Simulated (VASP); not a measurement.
# Na₂S: relaxation of the cell

Na₂S, Fm-3m (no. 225), 3 atoms in the cell. LDA; PAW potentials S, Na_pv (LDA set).

## Input

INCAR.step1:
```
SYSTEM = Na2S
PREC = Accurate
ENCUT = 470
EDIFF = 1E-8
ISMEAR = 0
SIGMA = 0.02
LREAL = .FALSE.
LASPH = .TRUE.
ALGO = Normal
NELM = 120
LWAVE = .FALSE.
LCHARG = .FALSE.
GGA = CA
IBRION = 2
ISIF = 3
NSW = 60
EDIFFG = -0.005
KPAR = 4
```

INCAR.step2, as INCAR.step1 but for:
```
- IBRION = 2
- EDIFFG = -0.005
+ IBRION = 1
+ EDIFFG = -0.001
```

KPOINTS:
```
k-points
0
Gamma
  8 8 8
```

POSCAR.step1:
```
Na2S
1.0
    0.0000000000      3.2735000000      3.2735000000
    3.2735000000      0.0000000000      3.2735000000
    3.2735000000      3.2735000000      0.0000000000
S Na
1 2
Direct
    0.0000000000      0.0000000000      0.0000000000
    0.7500000000      0.7500000000      0.7500000000
    0.2500000000      0.2500000000      0.2500000000
```

Commands (each step's output is kept before the next begins):
```
cat potpaw_LDA.64/S/POTCAR potpaw_LDA.64/Na_pv/POTCAR > POTCAR
cp INCAR.step1 INCAR
cp POSCAR.step1 POSCAR
mpirun -np 4 vasp_std > vasp.out
cp CONTCAR POSCAR
cp INCAR.step2 INCAR
mpirun -np 4 vasp_std > vasp.out
```

## Result

- Volume (A^3): 64.960
- Pressure left (GPa): 0.00
- Ionic steps: 7
- SCF steps in all: 69

Ionic steps (each pass sets up its plane waves anew for its first cell):

| Pass | Step | Energy (eV) | Volume (A^3/atom) | Pressure (GPa) | SCF steps |
|---|---|---|---|---|---|
| 1 | 1 | -10.87704 | 23.3855 | -2.21 | 16 |
| 1 | 2 | -10.90925 | 22.3089 | -0.93 | 10 |
| 1 | 3 | -10.91482 | 21.7133 | -0.05 | 9 |
| 1 | 4 | -10.91484 | 21.6783 | -0.00 | 7 |
| 2 | 5 | -10.91231 | 21.6783 | -0.04 | 15 |
| 2 | 6 | -10.91232 | 21.6593 | -0.01 | 6 |
| 2 | 7 | -10.91232 | 21.6532 | -0.00 | 6 |

The volume after each pass is 21.6783, 21.6532 A^3/atom.

VASP 6.6.1 took 20 s on 4 cores (Intel Xeon 6975P-C (Granite Rapids)), a shared host.
